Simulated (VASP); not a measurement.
# ZrRh3 (P1) in VASP: single point with PBEsol

Aim: the single point of ZrRh3 with PBEsol.

All numbers are computed with VASP 6.6.1; they aren't measurements. Logs are shortened: lines on timing, memory, paths and dates and some standing lists are left out, and cuts for length are marked.

**1. The cell of the first run**

The typed cell holds 4 atoms: a = 3.958 Å, b = 3.919 Å, c = 3.886 Å, α = 90.22°, β = 89.51°, γ = 89.98°.

**2. Single point, PBEsol**

Input file INCAR:

```
SYSTEM = ZrRh3
  PREC = Accurate
  ENCUT = 520
  EDIFF = 1E-6
  ISMEAR = 0
  SIGMA = 0.1
  LREAL = .False.
  LASPH = .True.
  NELM = 60
  ALGO = Fast
  ISIF = 2
  LWAVE = .False.
  LCHARG = .True.
  GGA = PS
  LELF = .True.
  LVHAR = .True.
  NBANDS = 36
```

Input file KPOINTS:

```
Automatic mesh
0
Gamma
  8 8 8
  0 0 0
```

Input file POSCAR:

```
ZrRh3
1.0
    3.9575316745      0.0008485269      0.0166365402
    0.0008485269      3.9193253366     -0.0073729020
    0.0166365402     -0.0073729020      3.8857224139
Zr Rh
1 3
Direct
   -0.0106264869     -0.0139523111     -0.0089154154
   -0.0007217064      0.4937818594      0.4922437765
    0.4949532115      0.0004633678      0.4851655475
    0.5073967386      0.4921522454     -0.0167612197
```

Potentials or basis: VASP PAW PBE potentials, release 64 (Zr_sv, Rh_pv).

On the command line:

```
> cat potpaw_PBE.64/Zr_sv/POTCAR potpaw_PBE.64/Rh_pv/POTCAR > POTCAR
> mpirun -np 1 vasp_std > vasp.out
```

OUTCAR:

```text
SYSTEM = ZrRh3
   PREC = Accurate
   ENCUT = 520
   EDIFF = 1E-6
   ISMEAR = 0
   LREAL = .False.
   LASPH = .True.
   NELM = 60
   ISIF = 2
   GGA = PS

 ion  position               nearest neighbor table
   1  0.989  0.986  0.991-   4 2.72   2 2.73   3 2.73   2 2.75   4 2.75   2 2.78   2 2.78   3 2.79
                             3 2.79   3 2.79   4 2.82   4 2.85
   2  0.999  0.494  0.492-   4 2.71   1 2.73   1 2.75   3 2.75   1 2.78   3 2.78   1 2.78   4 2.78
                             4 2.79   3 2.79   4 2.81   3 2.82
   3  0.495  0.000  0.485-   4 2.73   1 2.73   4 2.75   2 2.75   2 2.78   4 2.78   4 2.78   1 2.79
                             1 2.79   2 2.79   1 2.79   2 2.82
   4  0.507  0.492  0.983-   2 2.71   1 2.72   3 2.73   3 2.75   1 2.75   3 2.78   3 2.78   2 2.78
                             2 2.79   2 2.81   1 2.82   1 2.85

  LATTYP: Found a triclinic cell.
 ALAT       =     5.5227300812
 B/A-ratio  =     0.7165960811
 C/A-ratio  =     0.7096729888
 COS(alpha) =     0.0004229938
 COS(beta)  =     0.0029610336
 COS(gamma) =     0.7106263275

  Lattice vectors:

 A1 = (  -3.9408951343,  -0.0082214289,   3.8690858737)
 A2 = (  -3.9575316745,  -0.0008485269,  -0.0166365402)
 A3 = (  -0.0008485269,  -3.9193253366,   0.0073729020)

Analysis of symmetry for initial positions (statically):
=====================================================================
 Subroutine PRICEL returns:
 Original cell was already a primitive cell.

 Routine SETGRP: Setting up the symmetry group for a
 triclinic supercell.

 Subroutine GETGRP returns: Found  1 space group operations
 (whereof  1 operations were pure point group operations)
 out of a pool of  2 trial point group operations.

The static configuration has the point symmetry C_1 .

Analysis of symmetry for dynamics (positions and initial velocities):
=====================================================================
 Subroutine PRICEL returns:
 Original cell was already a primitive cell.

 Routine SETGRP: Setting up the symmetry group for a
 triclinic supercell.

 Subroutine GETGRP returns: Found  1 space group operations
 (whereof  1 operations were pure point group operations)
 out of a pool of  2 trial point group operations.

The dynamic configuration has the point symmetry C_1 .

 Subroutine INISYM returns: Found  1 space group operations
 (whereof  1 operations are pure point group operations),
 and found     1 'primitive' translations

----------------------------------------------------------------------------------------

                                     Primitive cell

  volume of cell :      60.2696

  direct lattice vectors                    reciprocal lattice vectors
     3.957531675  0.000848527  0.016636540     0.252687314 -0.000056742 -0.001081977
     0.000848527  3.919325337 -0.007372902    -0.000056742  0.255146877  0.000484367
     0.016636540 -0.007372902  3.885722414    -0.001081977  0.000484367  0.257357954

  length of vectors
     3.957566733  3.919332363  3.885765023     0.252689637  0.255147343  0.257360685

  position of ions in fractional coordinates (direct lattice)
     0.989373513  0.986047689  0.991084585
     0.999278294  0.493781859  0.492243776
     0.494953211  0.000463368  0.485165548
     0.507396739  0.492152245  0.983238780

  ion indices of the primitive-cell ions
   primitive index   ion index
                 1           1
                 2           2
                 3           3
                 4           4

----------------------------------------------------------------------------------------

 KPOINTS: Automatic mesh

Automatic generation of k-mesh.
 Grid dimensions read from file:
 generate k-points for:    8    8    8

 Generating k-lattice:

  Cartesian coordinates                     Fractional coordinates (reciprocal lattice)
     0.031585914 -0.000007093 -0.000135247     0.125000000 -0.000000000  0.000000000
    -0.000007093  0.031893360  0.000060546    -0.000000000  0.125000000  0.000000000
    -0.000135247  0.000060546  0.032169744     0.000000000  0.000000000  0.125000000

  Length of vectors
     0.031586205  0.031893418  0.032170086

  Shift w.r.t. Gamma in fractional coordinates (k-lattice)
     0.000000000  0.000000000  0.000000000

 Subroutine IBZKPT returns following result:
 ===========================================

 Found    260 irreducible k-points:

 Following reciprocal coordinates:
            Coordinates               Weight
  0.000000  0.000000  0.000000      1.000000
  0.125000  0.000000  0.000000      2.000000
  0.250000  0.000000  0.000000      2.000000
  0.375000  0.000000  0.000000      2.000000
  0.500000  0.000000  0.000000      1.000000
  0.000000  0.125000  0.000000      2.000000
[... 16 lines left out ...]
  0.125000  0.375000  0.000000      2.000000
  0.250000  0.375000  0.000000      2.000000
 [... further k-points ...]
   k-points           NKPTS =    260   k-points in BZ     NKDIM =    260   number of bands    NBANDS=     36
   number of dos      NEDOS =    301   number of ions     NIONS =      4
   total plane-waves  NPLWV =  27000
   dimension x,y,z NGX =    30 NGY =   30 NGZ =   30
   dimension x,y,z NGXF=    60 NGYF=   60 NGZF=   60
   ions per type =               1   3
   NGX,Y,Z   is equivalent  to a cutoff of  12.60, 12.73, 12.83 a.u.
   NGXF,Y,Z  is equivalent  to a cutoff of  25.20, 25.45, 25.67 a.u.
 SYSTEM =  ZrRh3
   PREC   = accura    normal or accurate (medium, high low for compatibility)
   ISTART =      0    job   : 0-new  1-cont  2-samecut
   ICHARG =      2    charge: 1-file 2-atom 10-const
   ISPIN  =      1    spin polarized calculation?
   LNONCOLLINEAR =      F non collinear calculations
   LSORBIT =      F    spin-orbit coupling
   LASPH  =      T    aspherical Exc in radial PAW
   ENCUT  =  520.0 eV  38.22 Ry    6.18 a.u.   7.36  7.29  7.22*2*pi/ulx,y,z
   NELM   =     60;   NELMIN=  2; NELMDL= -5     # of ELM steps
   EDIFF  = 0.1E-05   stopping-criterion for ELM
   LREAL  =      F    real-space projection
   EDIFFG = 0.1E-04   stopping-criterion for IOM
   NSW    =      0    number of steps for IOM
   IBRION =     -1    ionic relax: 0-MD 1-quasi-New 2-CG
   NFREE  =      0    steps in history (QN), initial steepest desc. (CG)
   ISIF   =      2    stress and relaxation
   ISYM   =      2    0-nonsym 1-usesym 2-fastsym
   POTIM  = 0.5000    time-step for ionic-motion
   TEBEG  =    0.0;   TEEND  =   0.0 temperature during run
   PSTRESS=    0.0 pullay stress
   NELECT =      57.0000    total number of electrons
   NUPDOWN=      -1.0000    fix difference up-down
   EMIN   =  10.00;   EMAX   =-10.00  energy-range for DOS
   EFERMI =   0.00;   METHOD = LEGACY
   ISMEAR =     0;   SIGMA  =   0.10  broadening in eV -4-tet -1-fermi 0-gaus
   EFERMI_NEDOS =   21; number of points for ismear=-14 and -15
   IALGO  =     68    algorithm
   IMIX   =      4    mixing-type and parameters
     AMIX     =   0.40;   BMIX     =  1.00
     AMIX_MAG =   1.60;   BMIX_MAG =  1.00
  volume/ion in A,a.u.               =      15.07       101.68
  Fermi-wavevector in a.u.,A,eV,Ry     =   1.606943  3.036682 35.133850  2.582265
  Thomas-Fermi vector in A             =   2.703050
   LORBIT       =      0    0 simple, 1 ext, 2 COOP (PROOUT), +10 PAW based schemes
   GGA     = PS    functional components
   LHFCALC =     F    Hartree Fock is set to
   AEXX    =    0.0000 exact exchange contribution
   IVDW    =     0    specifies the selected vdW correction
   LEPSILON=     F    determine dielectric tensor
   LRPA    =     F    only Hartree local field effects (RPA)
 non-spin polarized calculation
 RMM-DIIS sequential band-by-band and
 Gauss-broadening in eV      SIGMA  =   0.10
  energy-cutoff  :      520.00
  volume of cell :       60.27
 maximum number of plane-waves:      1642
 NGX is ok and might be reduce to    30
   NGX = 15   NGY = 15   NGZ = 15

 number of electron      57.0000005 magnetization

 Free energy of the ion-electron system (eV)
  ---------------------------------------------------
  ext. energy  EPLUGINS =         0.00000000
  ---------------------------------------------------
  free energy    TOTEN  =       -36.23879007 eV

  energy without entropy =      -36.21494691  energy(sigma->0) =      -36.22686849

 E-fermi :  11.1594     XC(G=0): -13.5670

 val. band max:       11.1570402752   @ k =   0.2500   0.3750   0.3750
 cond. band min:      11.1598056949   @ k =   0.1250  -0.3750   0.2500
 fundamental gap:      0.0027654197
 Fermi energy:        11.1594132701

 k-point     1 :       0.0000    0.0000    0.0000
  band No.  band energies     occupation
      1     -37.0514      2.00000
      2     -35.0940      2.00000
      3     -35.0888      2.00000
      4     -35.0828      2.00000
      5     -34.8849      2.00000
      6     -34.8815      2.00000
[... 28 lines left out ...]
     35      16.4865      0.00000
     36      16.5493      0.00000

 k-point     2 :       0.1250    0.0000    0.0000
  band No.  band energies     occupation
      1     -37.0550      2.00000
      2     -35.0838      2.00000
      3     -35.0801      2.00000
      4     -35.0700      2.00000
      5     -34.8886      2.00000
      6     -34.8850      2.00000
[... 28 lines left out ...]
     35      16.5998      0.00000
     36      17.1430      0.00000

 k-point     3 :       0.2500    0.0000    0.0000
  band No.  band energies     occupation
      1     -37.0634      2.00000
      2     -35.0621      2.00000
      3     -35.0573      2.00000
      4     -35.0277      2.00000
      5     -34.8999      2.00000
      6     -34.8948      2.00000
[... 28 lines left out ...]
     35      16.5370      0.00000
     36      18.4403      0.00000
[... 742 lines left out ...]
 k-point    23 :       0.1250    0.3750    0.0000
  band No.  band energies     occupation
      1     -37.0731      2.00000
      2     -35.0394      2.00000
      3     -35.0210      2.00000
      4     -34.9624      2.00000
      5     -34.9273      2.00000
      6     -34.9014      2.00000
[... 28 lines left out ...]
     35      15.8399      0.00000
     36      19.0977      0.00000

 k-point    24 :       0.2500    0.3750    0.0000
  band No.  band energies     occupation
      1     -37.0745      2.00000
      2     -35.0383      2.00000
      3     -35.0011      2.00000
      4     -34.9753      2.00000
      5     -34.9351      2.00000
      6     -34.9030      2.00000
[... 28 lines left out ...]
     35      15.1087      0.00000
     36      18.0401      0.00000

 [... further k-points ...]

------------------------ aborting loop because EDIFF is reached ----------------------------------------

  FORCE on cell =-STRESS in cart. coord.  units (eV):
  Direction    XX          YY          ZZ          XY          YZ          ZX
  --------------------------------------------------------------------------------------
  -------------------------------------------------------------------------------------
  Total       -1.4783012     -0.8332072     -0.3348318     -0.0048584      0.2443467     -0.5506483
  in kB      -39.2984499    -22.1495789     -8.9010069     -0.1291526      6.4955944    -14.6381691
  external PRESSURE =     -23.4496785 kB  Pullay stress =       0.0000000 kB

 VOLUME and BASIS-vectors are now :
 -----------------------------------------------------------------------------
  energy-cutoff  :      520.00
  volume of cell :       60.27
      direct lattice vectors                 reciprocal lattice vectors
     3.957531675  0.000848527  0.016636540     0.252687314 -0.000056742 -0.001081977
     0.000848527  3.919325337 -0.007372902    -0.000056742  0.255146877  0.000484367
     0.016636540 -0.007372902  3.885722414    -0.001081977  0.000484367  0.257357954

 POSITION                                       TOTAL-FORCE (eV/Angst)
 -----------------------------------------------------------------------------------
      3.93280      3.85817      3.86027         0.386900      0.238619     -0.082196
      3.96328      1.93251      1.92571         0.075735     -0.041152     -0.231121
      1.96686     -0.00134      1.89345         0.047698     -0.251139      0.111122
      2.02481      1.92209      3.82541        -0.510333      0.053672      0.202195
 -----------------------------------------------------------------------------------
    total drift:                               -0.000571     -0.000396     -0.000099

  FREE ENERGIE OF THE ION-ELECTRON SYSTEM (eV)
  ---------------------------------------------------
  free  energy   TOTEN  =       -36.2387900655 eV

  energy  without entropy=      -36.2149469061  energy(sigma->0) =      -36.22686849
```

It took 13 min on 1 thread of Intel Xeon Platinum 8259CL at 2.50GHz (Skylake/Cascade Lake), shared host; peak memory 0.52 GiB.

Results:

```
Free energy            : -36.2388 eV
Pressure               : -2.3 GPa
Largest force          : 0.552 eV/Å
Band gap on the k mesh : zero (an odd number of electrons rules out a gap without spin polarisation)
```

Forces in eV/Å, atoms in the order of the input:
```
Zr   0.387  0.239 -0.082
Rh   0.076 -0.041 -0.231
Rh   0.048 -0.251  0.111
Rh  -0.510  0.054  0.202
```

Caveat: the PAW data sets were made with another functional, which shifts forces and pressure a little.
